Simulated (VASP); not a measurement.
# YHg2 (P6/mmm) in VASP: a series of runs

The runs below take YHg2 through single point, with PBEsol.

Everything below comes from runs of VASP 6.6.1. Logs are shortened: lines on timing, memory, paths and dates and some standing lists are left out, and cuts for length are marked.

## 1. The cell of the first run

The structure is hexagonal, space group P6/mmm (No. 191). The conventional cell has a = 4.787 Å, b = 4.787 Å, c = 3.548 Å, α = 90.00°, β = 90.00°, γ = 120.00°. Y (site symmetry 6/mmm) has 12 Hg at 3.28 Å and 2 Y at 3.55 Å within 4.3 Å. Hg (site symmetry -6m2) has 5 Hg at 2.76 to 3.55 Å and 6 Y at 3.28 Å within 3.6 Å.

## 2. Single point, PBEsol (23.47 Å³/atom)

File INCAR:

```
SYSTEM = YHg2
  ALGO = Normal
  EDIFF = 1E-7
  ENCUT = 520
  GGA = PS
  ISIF = 2
  ISMEAR = -1
  LASPH = .TRUE.
  LCHARG = .TRUE.
  LELF = .TRUE.
  LREAL = .FALSE.
  LVHAR = .TRUE.
  LWAVE = .FALSE.
  NBANDS = 24
  NELM = 100
  PREC = Accurate
  SIGMA = 0.03
```

File KPOINTS:

```
k-points
0
G
  10 10 12
  0 0 0
```

File POSCAR:

```
YHg2
1.0
    4.7868518306      0.0000000000      0.0000000000
   -2.3934259153      4.1455352894      0.0000000000
    0.0000000000      0.0000000000      3.5477475946
Y Hg
1 2
Direct
    0.0000000000      0.0000000000      0.0000000000
    0.3333333333      0.6666666667      0.5000000000
    0.6666666667      0.3333333333      0.5000000000
```

Potentials or basis: VASP PAW PBE potentials, release 64 (Y_sv, Hg).

Launch:

```
$ cat potpaw_PBE.64/Y_sv/POTCAR potpaw_PBE.64/Hg/POTCAR > POTCAR
$ mpirun -np 1 vasp_std > vasp.out
```

OUTCAR:

```text
SYSTEM = YHg2
   EDIFF = 1E-7
   ENCUT = 520
   GGA = PS
   ISIF = 2
   ISMEAR = -1
   LASPH = .TRUE.
   LREAL = .FALSE.
   NELM = 100
   PREC = Accurate

 ion  position               nearest neighbor table
   1  0.000  0.000  0.000-   2 3.28   3 3.28   2 3.28   3 3.28   2 3.28   2 3.28   3 3.28   3 3.28
                             3 3.28   3 3.28   2 3.28   2 3.28
   2  0.333  0.667  0.500-   3 2.76   3 2.76   3 2.76   1 3.28   1 3.28   1 3.28   1 3.28   1 3.28
                             1 3.28
   3  0.667  0.333  0.500-   2 2.76   2 2.76   2 2.76   1 3.28   1 3.28   1 3.28   1 3.28   1 3.28
                             1 3.28

  LATTYP: Found a hexagonal cell.
 ALAT       =     4.7868518306
 C/A-ratio  =     0.7411442259

  Lattice vectors:

 A1 = (   4.7868518306,   0.0000000000,   0.0000000000)
 A2 = (  -2.3934259153,   4.1455352894,   0.0000000000)
 A3 = (   0.0000000000,   0.0000000000,   3.5477475946)

Analysis of symmetry for initial positions (statically):
=====================================================================
 Subroutine PRICEL returns:
 Original cell was already a primitive cell.

 Routine SETGRP: Setting up the symmetry group for a
 hexagonal supercell.

 Subroutine GETGRP returns: Found 24 space group operations
 (whereof 24 operations were pure point group operations)
 out of a pool of 24 trial point group operations.

The static configuration has the point symmetry D_6h.

Analysis of symmetry for dynamics (positions and initial velocities):
=====================================================================
 Subroutine PRICEL returns:
 Original cell was already a primitive cell.

 Routine SETGRP: Setting up the symmetry group for a
 hexagonal supercell.

 Subroutine GETGRP returns: Found 24 space group operations
 (whereof 24 operations were pure point group operations)
 out of a pool of 24 trial point group operations.

The dynamic configuration has the point symmetry D_6h.

 Subroutine INISYM returns: Found 24 space group operations
 (whereof 24 operations are pure point group operations),
 and found     1 'primitive' translations

----------------------------------------------------------------------------------------

                                     Primitive cell

  volume of cell :      70.4017

  direct lattice vectors                    reciprocal lattice vectors
     4.786851831  0.000000000  0.000000000     0.208905568  0.120611686  0.000000000
    -2.393425915  4.145535289  0.000000000     0.000000000  0.241223372  0.000000000
     0.000000000  0.000000000  3.547747595     0.000000000  0.000000000  0.281868981

  length of vectors
     4.786851831  4.786851831  3.547747595     0.241223372  0.241223372  0.281868981

  position of ions in fractional coordinates (direct lattice)
     0.000000000  0.000000000  0.000000000
     0.333333333  0.666666667  0.500000000
     0.666666667  0.333333333  0.500000000

  ion indices of the primitive-cell ions
   primitive index   ion index
                 1           1
                 2           2
                 3           3

----------------------------------------------------------------------------------------

 KPOINTS: k-points

Automatic generation of k-mesh.
 Grid dimensions read from file:
 generate k-points for:   10   10   12

 Generating k-lattice:

  Cartesian coordinates                     Fractional coordinates (reciprocal lattice)
     0.020890557  0.012061169  0.000000000     0.100000000  0.000000000  0.000000000
     0.000000000  0.024122337  0.000000000     0.000000000  0.100000000  0.000000000
     0.000000000  0.000000000  0.023489082     0.000000000  0.000000000  0.083333333

  Length of vectors
     0.024122337  0.024122337  0.023489082

  Shift w.r.t. Gamma in fractional coordinates (k-lattice)
     0.000000000  0.000000000  0.000000000

 Subroutine IBZKPT returns following result:
 ===========================================

 Found     98 irreducible k-points:

 Following reciprocal coordinates:
            Coordinates               Weight
  0.000000  0.000000  0.000000      1.000000
  0.100000  0.000000  0.000000      6.000000
  0.200000  0.000000  0.000000      6.000000
  0.300000  0.000000  0.000000      6.000000
  0.400000  0.000000  0.000000      6.000000
  0.500000  0.000000  0.000000      3.000000
[... 16 lines left out ...]
  0.300000  0.100000  0.083333     24.000000
  0.400000  0.100000  0.083333     24.000000
 [... further k-points ...]
   k-points           NKPTS =     98   k-points in BZ     NKDIM =     98   number of bands    NBANDS=     24
   number of dos      NEDOS =    301   number of ions     NIONS =      3
   total plane-waves  NPLWV =  36288
   dimension x,y,z NGX =    36 NGY =   36 NGZ =   28
   dimension x,y,z NGXF=    72 NGYF=   72 NGZF=   56
   ions per type =               1   2
   NGX,Y,Z   is equivalent  to a cutoff of  12.50, 12.50, 13.12 a.u.
   NGXF,Y,Z  is equivalent  to a cutoff of  25.01, 25.01, 26.24 a.u.
 SYSTEM =  YHg2
   PREC   = accura    normal or accurate (medium, high low for compatibility)
   ISTART =      0    job   : 0-new  1-cont  2-samecut
   ICHARG =      2    charge: 1-file 2-atom 10-const
   ISPIN  =      1    spin polarized calculation?
   LNONCOLLINEAR =      F non collinear calculations
   LSORBIT =      F    spin-orbit coupling
   LASPH  =      T    aspherical Exc in radial PAW
   ENCUT  =  520.0 eV  38.22 Ry    6.18 a.u.   8.90  8.90  6.60*2*pi/ulx,y,z
   NELM   =    100;   NELMIN=  2; NELMDL= -5     # of ELM steps
   EDIFF  = 0.1E-06   stopping-criterion for ELM
   LREAL  =      F    real-space projection
   EDIFFG = 0.1E-05   stopping-criterion for IOM
   NSW    =      0    number of steps for IOM
   IBRION =     -1    ionic relax: 0-MD 1-quasi-New 2-CG
   NFREE  =      0    steps in history (QN), initial steepest desc. (CG)
   ISIF   =      2    stress and relaxation
   ISYM   =      2    0-nonsym 1-usesym 2-fastsym
   POTIM  = 0.5000    time-step for ionic-motion
   TEBEG  =    0.0;   TEEND  =   0.0 temperature during run
   PSTRESS=    0.0 pullay stress
   NELECT =      35.0000    total number of electrons
   NUPDOWN=      -1.0000    fix difference up-down
   EMIN   =  10.00;   EMAX   =-10.00  energy-range for DOS
   EFERMI =   0.00;   METHOD = LEGACY
   ISMEAR =    -1;   SIGMA  =   0.03  broadening in eV -4-tet -1-fermi 0-gaus
   EFERMI_NEDOS =   21; number of points for ismear=-14 and -15
   IALGO  =     38    algorithm
   IMIX   =      4    mixing-type and parameters
     AMIX     =   0.40;   BMIX     =  1.00
     AMIX_MAG =   1.60;   BMIX_MAG =  1.00
  volume/ion in A,a.u.               =      23.47       158.36
  Fermi-wavevector in a.u.,A,eV,Ry     =   1.296890  2.450766 22.883954  1.681923
  Thomas-Fermi vector in A             =   2.428317
   LORBIT       =      0    0 simple, 1 ext, 2 COOP (PROOUT), +10 PAW based schemes
   GGA     = PS    functional components
   LHFCALC =     F    Hartree Fock is set to
   AEXX    =    0.0000 exact exchange contribution
   IVDW    =     0    specifies the selected vdW correction
   LEPSILON=     F    determine dielectric tensor
   LRPA    =     F    only Hartree local field effects (RPA)
 non-spin polarized calculation
  energy-cutoff  :      520.00
  volume of cell :       70.40
 maximum number of plane-waves:      1927
 NGX is ok and might be reduce to    36
   NGX = 17   NGY = 17   NGZ = 13

 number of electron      35.0000008 magnetization

 Free energy of the ion-electron system (eV)
  ---------------------------------------------------
  ext. energy  EPLUGINS =         0.00000000
  ---------------------------------------------------
  free energy    TOTEN  =        -9.55007272 eV

  energy without entropy =       -9.54446694  energy(sigma->0) =       -9.54726983

 E-fermi :   3.9086     XC(G=0): -11.0437

 val. band max:        3.9051249849   @ k =   0.4000   0.1000   0.3333
 cond. band min:       3.9213143740   @ k =   0.2000   0.0000   0.0833
 fundamental gap:      0.0161893891
 Fermi energy:         3.9085982870

 k-point     1 :       0.0000    0.0000    0.0000
  band No.  band energies     occupation
      1     -39.2992      2.00000
      2     -19.3018      2.00000
      3     -19.3018      2.00000
      4     -19.1317      2.00000
      5      -5.3588      2.00000
      6      -4.1685      2.00000
[... 16 lines left out ...]
     23       8.6208      0.00000
     24       8.6208      0.00000

 k-point     2 :       0.1000    0.0000    0.0000
  band No.  band energies     occupation
      1     -39.2991      2.00000
      2     -19.3048      2.00000
      3     -19.3022      2.00000
      4     -19.1318      2.00000
      5      -5.2626      2.00000
      6      -4.1435      2.00000
[... 16 lines left out ...]
     23       8.1821      0.00000
     24       8.9007      0.00000

 k-point     3 :       0.2000    0.0000    0.0000
  band No.  band energies     occupation
      1     -39.2988      2.00000
      2     -19.3125      2.00000
      3     -19.3032      2.00000
      4     -19.1319      2.00000
      5      -5.0054      2.00000
      6      -4.2664      2.00000
[... 16 lines left out ...]
     23       7.3999      0.00000
     24       9.8708      0.00000

 k-point     4 :       0.3000    0.0000    0.0000
  band No.  band energies     occupation
      1     -39.2985      2.00000
      2     -19.3219      2.00000
      3     -19.3045      2.00000
      4     -19.1321      2.00000
      5      -4.7259      2.00000
      6      -4.4356      2.00000
[... 16 lines left out ...]
     23       7.8917      0.00000
     24      10.9549      0.00000

 k-point     5 :       0.4000    0.0000    0.0000
  band No.  band energies     occupation
      1     -39.2982      2.00000
      2     -19.3293      2.00000
      3     -19.3055      2.00000
      4     -19.1323      2.00000
      5      -4.7203      2.00000
      6      -4.4311      2.00000
[... 451 lines left out ...]
 k-point    22 :       0.2000    0.1000    0.0833
  band No.  band energies     occupation
      1     -39.2969      2.00000
      2     -19.3148      2.00000
      3     -19.3023      2.00000
      4     -19.1557      2.00000
      5      -4.7977      2.00000
      6      -4.4162      2.00000
[... 16 lines left out ...]
     23       7.8438      0.00000
     24       9.5256      0.00000

 k-point    23 :       0.3000    0.1000    0.0833
  band No.  band energies     occupation
      1     -39.2967      2.00000
      2     -19.3224      2.00000
      3     -19.3041      2.00000
      4     -19.1557      2.00000
      5      -4.7032      2.00000
      6      -4.4468      2.00000
[... 16 lines left out ...]
     23       8.6123      0.00000
     24      10.4604      0.00000

 k-point    24 :       0.4000    0.1000    0.0833
  band No.  band energies     occupation
      1     -39.2965      2.00000
      2     -19.3271      2.00000
      3     -19.3052      2.00000
      4     -19.1557      2.00000
      5      -4.7690      2.00000
      6      -4.4386      2.00000
[... 16 lines left out ...]
     23       9.0203      0.00000
     24      11.5499      0.00000

 [... further k-points ...]
[... 5 lines left out ...]
  --------------------------------------------------------------------------------------
  -------------------------------------------------------------------------------------
  Total        0.4470597      0.4470597     -0.9610080      0.0000000     -0.0000000      0.0000000
  in kB       10.1740252     10.1740252    -21.8702765      0.0000000     -0.0000000      0.0000000
  external PRESSURE =      -0.5074087 kB  Pullay stress =       0.0000000 kB

 VOLUME and BASIS-vectors are now :
 -----------------------------------------------------------------------------
  energy-cutoff  :      520.00
  volume of cell :       70.40
      direct lattice vectors                 reciprocal lattice vectors
     4.786851831  0.000000000  0.000000000     0.208905568  0.120611686  0.000000000
    -2.393425915  4.145535289  0.000000000     0.000000000  0.241223372  0.000000000
     0.000000000  0.000000000  3.547747595     0.000000000  0.000000000  0.281868981

 POSITION                                       TOTAL-FORCE (eV/Angst)
 -----------------------------------------------------------------------------------
      0.00000      0.00000      0.00000        -0.000000      0.000000     -0.000000
     -0.00000      2.76369      1.77387         0.000000      0.000000      0.000000
      2.39343      1.38185      1.77387         0.000000      0.000000     -0.000000
 -----------------------------------------------------------------------------------
    total drift:                                0.000000     -0.000000     -0.000000

  FREE ENERGIE OF THE ION-ELECTRON SYSTEM (eV)
  ---------------------------------------------------
  free  energy   TOTEN  =        -9.5500727238 eV

  energy  without entropy=       -9.5444669410  energy(sigma->0) =       -9.54726983
```

Wall time 3.5 min (1 thread of Oxide Virtual Turin-like, shared host); peak memory 0.28 GiB.

What came out:

```yaml
Free_energy: -9.5501 eV
Pressure: -0.1 GPa
Band_gap_on_the_k_mesh: zero (an odd number of electrons rules out a gap without spin polarisation)
```

Stress tensor (GPa, compression positive):
```
 1.02  0.00  0.00
 0.00  1.02  0.00
 0.00  0.00 -2.19
```

Levels at points of the mesh, in eV from the Fermi level:
```csv
k point,band 15,band 16,band 17,band 18,band 19,band 20
"(0.00, 0.00, 0.00)",-6.78,-0.83,-0.83,-0.08,0.66,3.21
"(0.50, 0.00, 0.00)",-5.82,-5.36,-0.57,-0.36,1.70,2.09
"(0.00, 0.00, 0.50)",-5.31,-3.60,1.10,1.10,2.27,2.27
"(0.50, 0.00, 0.50)",-4.66,-3.24,-1.41,-0.86,-0.80,2.75
```

Caveat: the PAW data sets were made with another functional, which shifts forces and pressure a little; spin-orbit coupling is left out, which moves the levels of the heavy elements.

## 3. Single point, PBEsol (24.16 Å³/atom)

This run uses another cell than the first one, of 24.16 Å³/atom.

File INCAR:

```
SYSTEM = YHg2
PREC = Accurate ; ENCUT = 520
EDIFF = 1E-6 ; ISMEAR = -1
SIGMA = 0.03 ; LREAL = .FALSE.
LASPH = .TRUE. ; NELM = 80
ALGO = Normal ; ISIF = 2
LWAVE = .FALSE. ; LCHARG = .FALSE.
GGA = PS ; NBANDS = 24
```

File KPOINTS:

```
Automatic mesh
0
G
  10 10 12
  0 0 0
```

File POSCAR:

```
YHg2
1.0
    4.8337847434      0.0000000000      0.0000000000
   -2.4168923717      4.1861803842      0.0000000000
    0.0000000000      0.0000000000      3.5825316519
Y Hg
1 2
Direct
    0.0000000000      0.0000000000      0.0000000000
    0.3333333333      0.6666666667      0.5000000000
    0.6666666667      0.3333333333      0.5000000000
```

Potentials or basis: VASP PAW PBE potentials, release 64 (Y_sv, Hg).

Launch:

```
$ cat potpaw_PBE.64/Y_sv/POTCAR potpaw_PBE.64/Hg/POTCAR > POTCAR
$ mpirun -np 1 vasp_std > vasp.out
```

Run time: 2.8 min. Hardware: 1 thread of Oxide Virtual Turin-like, shared host; peak memory 0.28 GiB.

Results (log left out):

```yaml
Free_energy: -9.5354 eV
Pressure: -2.3 GPa
Band_gap_on_the_k_mesh: zero (an odd number of electrons rules out a gap without spin polarisation)
```

Stress tensor (GPa, compression positive):
```
-1.56  0.00  0.00
 0.00 -1.56  0.00
 0.00  0.00 -3.67
```

Levels at points of the mesh, in eV from the Fermi level:
| k point | band 13 | band 14 | band 15 | band 16 | band 17 | band 18 | band 19 | band 20 | band 21 | band 22 |
| --- | --- | --- | --- | --- | --- | --- | --- | --- | --- | --- |
| (0.00, 0.00, 0.00) | -7.12 | -6.74 | -6.74 | -0.78 | -0.78 | -0.07 | 0.54 | 3.11 | 3.11 | 4.40 |
| (0.50, 0.00, 0.00) | -6.58 | -6.47 | -5.72 | -5.35 | -0.55 | -0.39 | 1.64 | 2.03 | 2.06 | 3.20 |
| (0.00, 0.00, 0.50) | -6.86 | -6.31 | -5.30 | -3.49 | 1.04 | 1.04 | 2.19 | 2.19 | 2.68 | 3.15 |
| (0.50, 0.00, 0.50) | -6.41 | -6.24 | -4.62 | -3.22 | -1.35 | -0.82 | -0.77 | 2.66 | 2.81 | 3.59 |

Caveat: the PAW data sets were made with another functional, which shifts forces and pressure a little; spin-orbit coupling is left out, which moves the levels of the heavy elements.
